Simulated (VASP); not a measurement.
# LiPb (Pm-3m) in VASP: a series of runs

The runs below take LiPb through single point, with LDA.

Everything below comes from runs of VASP 6.6.1. Logs are shortened: lines on timing, memory, paths and dates and some standing lists are left out, and cuts for length are marked.

### 1 The cell of the first run

It takes space group Pm-3m (No. 221, cubic). Conventional cell: a = 3.522 Å, b = 3.522 Å, c = 3.522 Å, α = 90.00°, β = 90.00°, γ = 90.00°. Li (site symmetry m-3m) has 8 Pb at 3.05 Å and 6 Li at 3.52 Å within 4.0 Å. Within 4.0 Å of Pb (site symmetry m-3m) lie 8 Li at 3.05 Å and 6 Pb at 3.52 Å.

### 2 Single point, LDA

Input file INCAR:

```
PREC = Accurate ; ENCUT = 520
EDIFF = 1E-6 ; ISMEAR = 0
SIGMA = 0.1 ; LREAL = F
LASPH = T ; NELM = 80
ALGO = Normal ; ISIF = 2
LWAVE = F ; LCHARG = T
LELF = T ; LVHAR = T
NBANDS = 16
```

Input file KPOINTS:

```
regular mesh
0
Gamma
  6 6 6
```

Input file POSCAR:

```
LiPb
1.0
    3.5220000000      0.0000000000      0.0000000000
    0.0000000000      3.5220000000      0.0000000000
    0.0000000000      0.0000000000      3.5220000000
Li Pb
1 1
Direct
    0.5000000000      0.5000000000      0.5000000000
    0.0000000000      0.0000000000      0.0000000000
```

Potentials or basis: VASP PAW LDA potentials, release 64 (Li_sv, Pb_d).

Command:

```console
> cat potpaw_LDA.64/Li_sv/POTCAR potpaw_LDA.64/Pb_d/POTCAR > POTCAR
> mpirun -np 1 vasp_std > vasp.out
```

OUTCAR:

```text
PREC = Accurate
   ENCUT = 520
   EDIFF = 1E-6
   ISMEAR = 0
   LREAL = F
   LASPH = T
   NELM = 80
   ISIF = 2

 ion  position               nearest neighbor table
   1  0.500  0.500  0.500-   2 3.05   2 3.05   2 3.05   2 3.05   2 3.05   2 3.05   2 3.05   2 3.05

   2  0.000  0.000  0.000-   1 3.05   1 3.05   1 3.05   1 3.05   1 3.05   1 3.05   1 3.05   1 3.05

  LATTYP: Found a simple cubic cell.
 ALAT       =     3.5220000000

  Lattice vectors:

 A1 = (   3.5220000000,   0.0000000000,   0.0000000000)
 A2 = (   0.0000000000,   3.5220000000,   0.0000000000)
 A3 = (   0.0000000000,   0.0000000000,   3.5220000000)

Analysis of symmetry for initial positions (statically):
=====================================================================
 Subroutine PRICEL returns:
 Original cell was already a primitive cell.

 Routine SETGRP: Setting up the symmetry group for a
 simple cubic supercell.

 Subroutine GETGRP returns: Found 48 space group operations
 (whereof 48 operations were pure point group operations)
 out of a pool of 48 trial point group operations.

The static configuration has the point symmetry O_h .

Analysis of symmetry for dynamics (positions and initial velocities):
=====================================================================
 Subroutine PRICEL returns:
 Original cell was already a primitive cell.

 Routine SETGRP: Setting up the symmetry group for a
 simple cubic supercell.

 Subroutine GETGRP returns: Found 48 space group operations
 (whereof 48 operations were pure point group operations)
 out of a pool of 48 trial point group operations.

The dynamic configuration has the point symmetry O_h .

 Subroutine INISYM returns: Found 48 space group operations
 (whereof 48 operations are pure point group operations),
 and found     1 'primitive' translations

----------------------------------------------------------------------------------------

                                     Primitive cell

  volume of cell :      43.6886

  direct lattice vectors                    reciprocal lattice vectors
     3.522000000  0.000000000  0.000000000     0.283929585  0.000000000  0.000000000
     0.000000000  3.522000000  0.000000000     0.000000000  0.283929585  0.000000000
     0.000000000  0.000000000  3.522000000     0.000000000  0.000000000  0.283929585

  length of vectors
     3.522000000  3.522000000  3.522000000     0.283929585  0.283929585  0.283929585

  position of ions in fractional coordinates (direct lattice)
     0.500000000  0.500000000  0.500000000
     0.000000000  0.000000000  0.000000000

  ion indices of the primitive-cell ions
   primitive index   ion index
                 1           1
                 2           2

----------------------------------------------------------------------------------------

 KPOINTS: regular mesh

Automatic generation of k-mesh.
 Grid dimensions read from file:
 generate k-points for:    6    6    6

 Generating k-lattice:

  Cartesian coordinates                     Fractional coordinates (reciprocal lattice)
     0.047321598  0.000000000  0.000000000     0.166666667  0.000000000  0.000000000
     0.000000000  0.047321598  0.000000000     0.000000000  0.166666667  0.000000000
     0.000000000  0.000000000  0.047321598     0.000000000  0.000000000  0.166666667

  Length of vectors
     0.047321598  0.047321598  0.047321598

  Shift w.r.t. Gamma in fractional coordinates (k-lattice)
     0.000000000  0.000000000  0.000000000

 Subroutine IBZKPT returns following result:
 ===========================================

 Found     20 irreducible k-points:

 Following reciprocal coordinates:
            Coordinates               Weight
  0.000000  0.000000  0.000000      1.000000
  0.166667  0.000000  0.000000      6.000000
  0.333333  0.000000  0.000000      6.000000
  0.500000  0.000000  0.000000      3.000000
  0.166667  0.166667  0.000000     12.000000
  0.333333  0.166667  0.000000     24.000000
[... 12 lines left out ...]
  0.500000  0.500000  0.333333      6.000000
  0.500000  0.500000  0.500000      1.000000
   k-points           NKPTS =     20   k-points in BZ     NKDIM =     20   number of bands    NBANDS=     16
   number of dos      NEDOS =    301   number of ions     NIONS =      2
   total plane-waves  NPLWV =  21952
   dimension x,y,z NGX =    28 NGY =   28 NGZ =   28
   dimension x,y,z NGXF=    56 NGYF=   56 NGZF=   56
   ions per type =               1   1
   NGX,Y,Z   is equivalent  to a cutoff of  13.22, 13.22, 13.22 a.u.
   NGXF,Y,Z  is equivalent  to a cutoff of  26.43, 26.43, 26.43 a.u.
 SYSTEM =  unknown system
   PREC   = accura    normal or accurate (medium, high low for compatibility)
   ISTART =      0    job   : 0-new  1-cont  2-samecut
   ICHARG =      2    charge: 1-file 2-atom 10-const
   ISPIN  =      1    spin polarized calculation?
   LNONCOLLINEAR =      F non collinear calculations
   LSORBIT =      F    spin-orbit coupling
   LASPH  =      T    aspherical Exc in radial PAW
   ENCUT  =  520.0 eV  38.22 Ry    6.18 a.u.   6.55  6.55  6.55*2*pi/ulx,y,z
   NELM   =     80;   NELMIN=  2; NELMDL= -5     # of ELM steps
   EDIFF  = 0.1E-05   stopping-criterion for ELM
   LREAL  =      F    real-space projection
   EDIFFG = 0.1E-04   stopping-criterion for IOM
   NSW    =      0    number of steps for IOM
   IBRION =     -1    ionic relax: 0-MD 1-quasi-New 2-CG
   NFREE  =      0    steps in history (QN), initial steepest desc. (CG)
   ISIF   =      2    stress and relaxation
   ISYM   =      2    0-nonsym 1-usesym 2-fastsym
   POTIM  = 0.5000    time-step for ionic-motion
   TEBEG  =    0.0;   TEEND  =   0.0 temperature during run
   PSTRESS=    0.0 pullay stress
   NELECT =      17.0000    total number of electrons
   NUPDOWN=      -1.0000    fix difference up-down
   EMIN   =  10.00;   EMAX   =-10.00  energy-range for DOS
   EFERMI =   0.00;   METHOD = LEGACY
   ISMEAR =     0;   SIGMA  =   0.10  broadening in eV -4-tet -1-fermi 0-gaus
   EFERMI_NEDOS =   21; number of points for ismear=-14 and -15
   IALGO  =     38    algorithm
   IMIX   =      4    mixing-type and parameters
     AMIX     =   0.40;   BMIX     =  1.00
     AMIX_MAG =   1.60;   BMIX_MAG =  1.00
  volume/ion in A,a.u.               =      21.84       147.41
  Fermi-wavevector in a.u.,A,eV,Ry     =   1.195185  2.258572 19.435475  1.428467
  Thomas-Fermi vector in A             =   2.331157
   LORBIT       =      0    0 simple, 1 ext, 2 COOP (PROOUT), +10 PAW based schemes
   GGA     = CA    functional components
   LHFCALC =     F    Hartree Fock is set to
   AEXX    =    0.0000 exact exchange contribution
   IVDW    =     0    specifies the selected vdW correction
   LEPSILON=     F    determine dielectric tensor
   LRPA    =     F    only Hartree local field effects (RPA)
 non-spin polarized calculation
 Gauss-broadening in eV      SIGMA  =   0.10
  energy-cutoff  :      520.00
  volume of cell :       43.69
 maximum number of plane-waves:      1208
 NGX is ok and might be reduce to    28
   NGX = 13   NGY = 13   NGZ = 13

 number of electron      17.0000015 magnetization

 Free energy of the ion-electron system (eV)
  ---------------------------------------------------
  ext. energy  EPLUGINS =         0.00000000
  ---------------------------------------------------
  free energy    TOTEN  =        -6.98234352 eV

  energy without entropy =       -6.97641987  energy(sigma->0) =       -6.97938169

 E-fermi :   5.7092     XC(G=0):  -9.7504

 val. band max:        5.6827733634   @ k =   0.1667   0.1667   0.0000
 cond. band min:       5.7362114865   @ k =   0.5000   0.3333   0.3333
 fundamental gap:      0.0534381232
 Fermi energy:         5.7092350876

 k-point     1 :       0.0000    0.0000    0.0000
  band No.  band energies     occupation
      1     -40.2476      2.00000
      2     -11.3639      2.00000
      3     -11.3639      2.00000
      4     -11.1064      2.00000
      5     -11.1064      2.00000
      6     -11.1064      2.00000
[... 8 lines left out ...]
     15      18.2047      0.00000
     16      18.2047      0.00000

 k-point     2 :       0.1667    0.0000    0.0000
  band No.  band energies     occupation
      1     -40.2472      2.00000
      2     -11.3601      2.00000
      3     -11.3066      2.00000
      4     -11.1269      2.00000
      5     -11.1269      2.00000
      6     -11.1046      2.00000
[... 8 lines left out ...]
     15      16.7691      0.00000
     16      17.3373      0.00000

 k-point     3 :       0.3333    0.0000    0.0000
  band No.  band energies     occupation
      1     -40.2465      2.00000
      2     -11.3525      2.00000
      3     -11.1935      2.00000
      4     -11.1676      2.00000
      5     -11.1676      2.00000
      6     -11.1010      2.00000
[... 8 lines left out ...]
     15      15.6460      0.00000
     16      16.3608      0.00000

 k-point     4 :       0.5000    0.0000    0.0000
  band No.  band energies     occupation
      1     -40.2461      2.00000
      2     -11.3486      2.00000
      3     -11.1877      2.00000
      4     -11.1877      2.00000
      5     -11.1376      2.00000
      6     -11.0992      2.00000
[... 8 lines left out ...]
     15      14.9957      0.00000
     16      15.1259      0.00000
[... 248 lines left out ...]
 k-point    18 :       0.5000    0.3333    0.3333
  band No.  band energies     occupation
      1     -40.2441      2.00000
      2     -11.2603      2.00000
      3     -11.2602      2.00000
      4     -11.2332      2.00000
      5     -11.0724      2.00000
      6     -11.0093      2.00000
[... 8 lines left out ...]
     15      22.7309      0.00000
     16      22.9203      0.00000

 k-point    19 :       0.5000    0.5000    0.3333
  band No.  band energies     occupation
      1     -40.2437      2.00000
      2     -11.2866      2.00000
      3     -11.2579      2.00000
      4     -11.2579      2.00000
      5     -11.0399      2.00000
      6     -10.9735      2.00000
[... 8 lines left out ...]
     15      24.2733      0.00000
     16      24.2898      0.00000

 k-point    20 :       0.5000    0.5000    0.5000
  band No.  band energies     occupation
      1     -40.2435      2.00000
      2     -11.2845      2.00000
      3     -11.2845      2.00000
      4     -11.2845      2.00000
      5     -10.9723      2.00000
      6     -10.9723      2.00000
[... 8 lines left out ...]
     15      26.2203      0.00000
     16      26.2203      0.00000

------------------------ aborting loop because EDIFF is reached ----------------------------------------

  FORCE on cell =-STRESS in cart. coord.  units (eV):
  Direction    XX          YY          ZZ          XY          YZ          ZX
  --------------------------------------------------------------------------------------
  -------------------------------------------------------------------------------------
  Total       -0.5740881     -0.5740881     -0.5740881     -0.0000000     -0.0000000     -0.0000000
  in kB      -21.0533440    -21.0533440    -21.0533440     -0.0000000     -0.0000000     -0.0000000
  external PRESSURE =     -21.0533440 kB  Pullay stress =       0.0000000 kB

 VOLUME and BASIS-vectors are now :
 -----------------------------------------------------------------------------
  energy-cutoff  :      520.00
  volume of cell :       43.69
      direct lattice vectors                 reciprocal lattice vectors
     3.522000000  0.000000000  0.000000000     0.283929585  0.000000000  0.000000000
     0.000000000  3.522000000  0.000000000     0.000000000  0.283929585  0.000000000
     0.000000000  0.000000000  3.522000000     0.000000000  0.000000000  0.283929585

 POSITION                                       TOTAL-FORCE (eV/Angst)
 -----------------------------------------------------------------------------------
      1.76100      1.76100      1.76100         0.000000      0.000000      0.000000
      0.00000      0.00000      0.00000         0.000000      0.000000      0.000000
 -----------------------------------------------------------------------------------
    total drift:                               -0.000000      0.000000      0.000000

  FREE ENERGIE OF THE ION-ELECTRON SYSTEM (eV)
  ---------------------------------------------------
  free  energy   TOTEN  =        -6.9823435184 eV

  energy  without entropy=       -6.9764198691  energy(sigma->0) =       -6.97938169
```

It took 9.7 s on 1 thread of Intel Xeon Platinum 8259CL at 2.50GHz (Skylake/Cascade Lake), shared host; peak memory 0.14 GiB.

What came out:

- Free energy: -6.9823 eV
- Band gap on the k mesh: zero (an odd number of electrons rules out a gap without spin polarisation)

Caveat: the cutoff is under 1.25 times the usual one of these potentials, so pressure, stress and relaxed cells hold a basis-set (Pulay) error; spin-orbit coupling is left out, which moves the levels of the heavy elements.

(Part 1 of 2 ends here.)
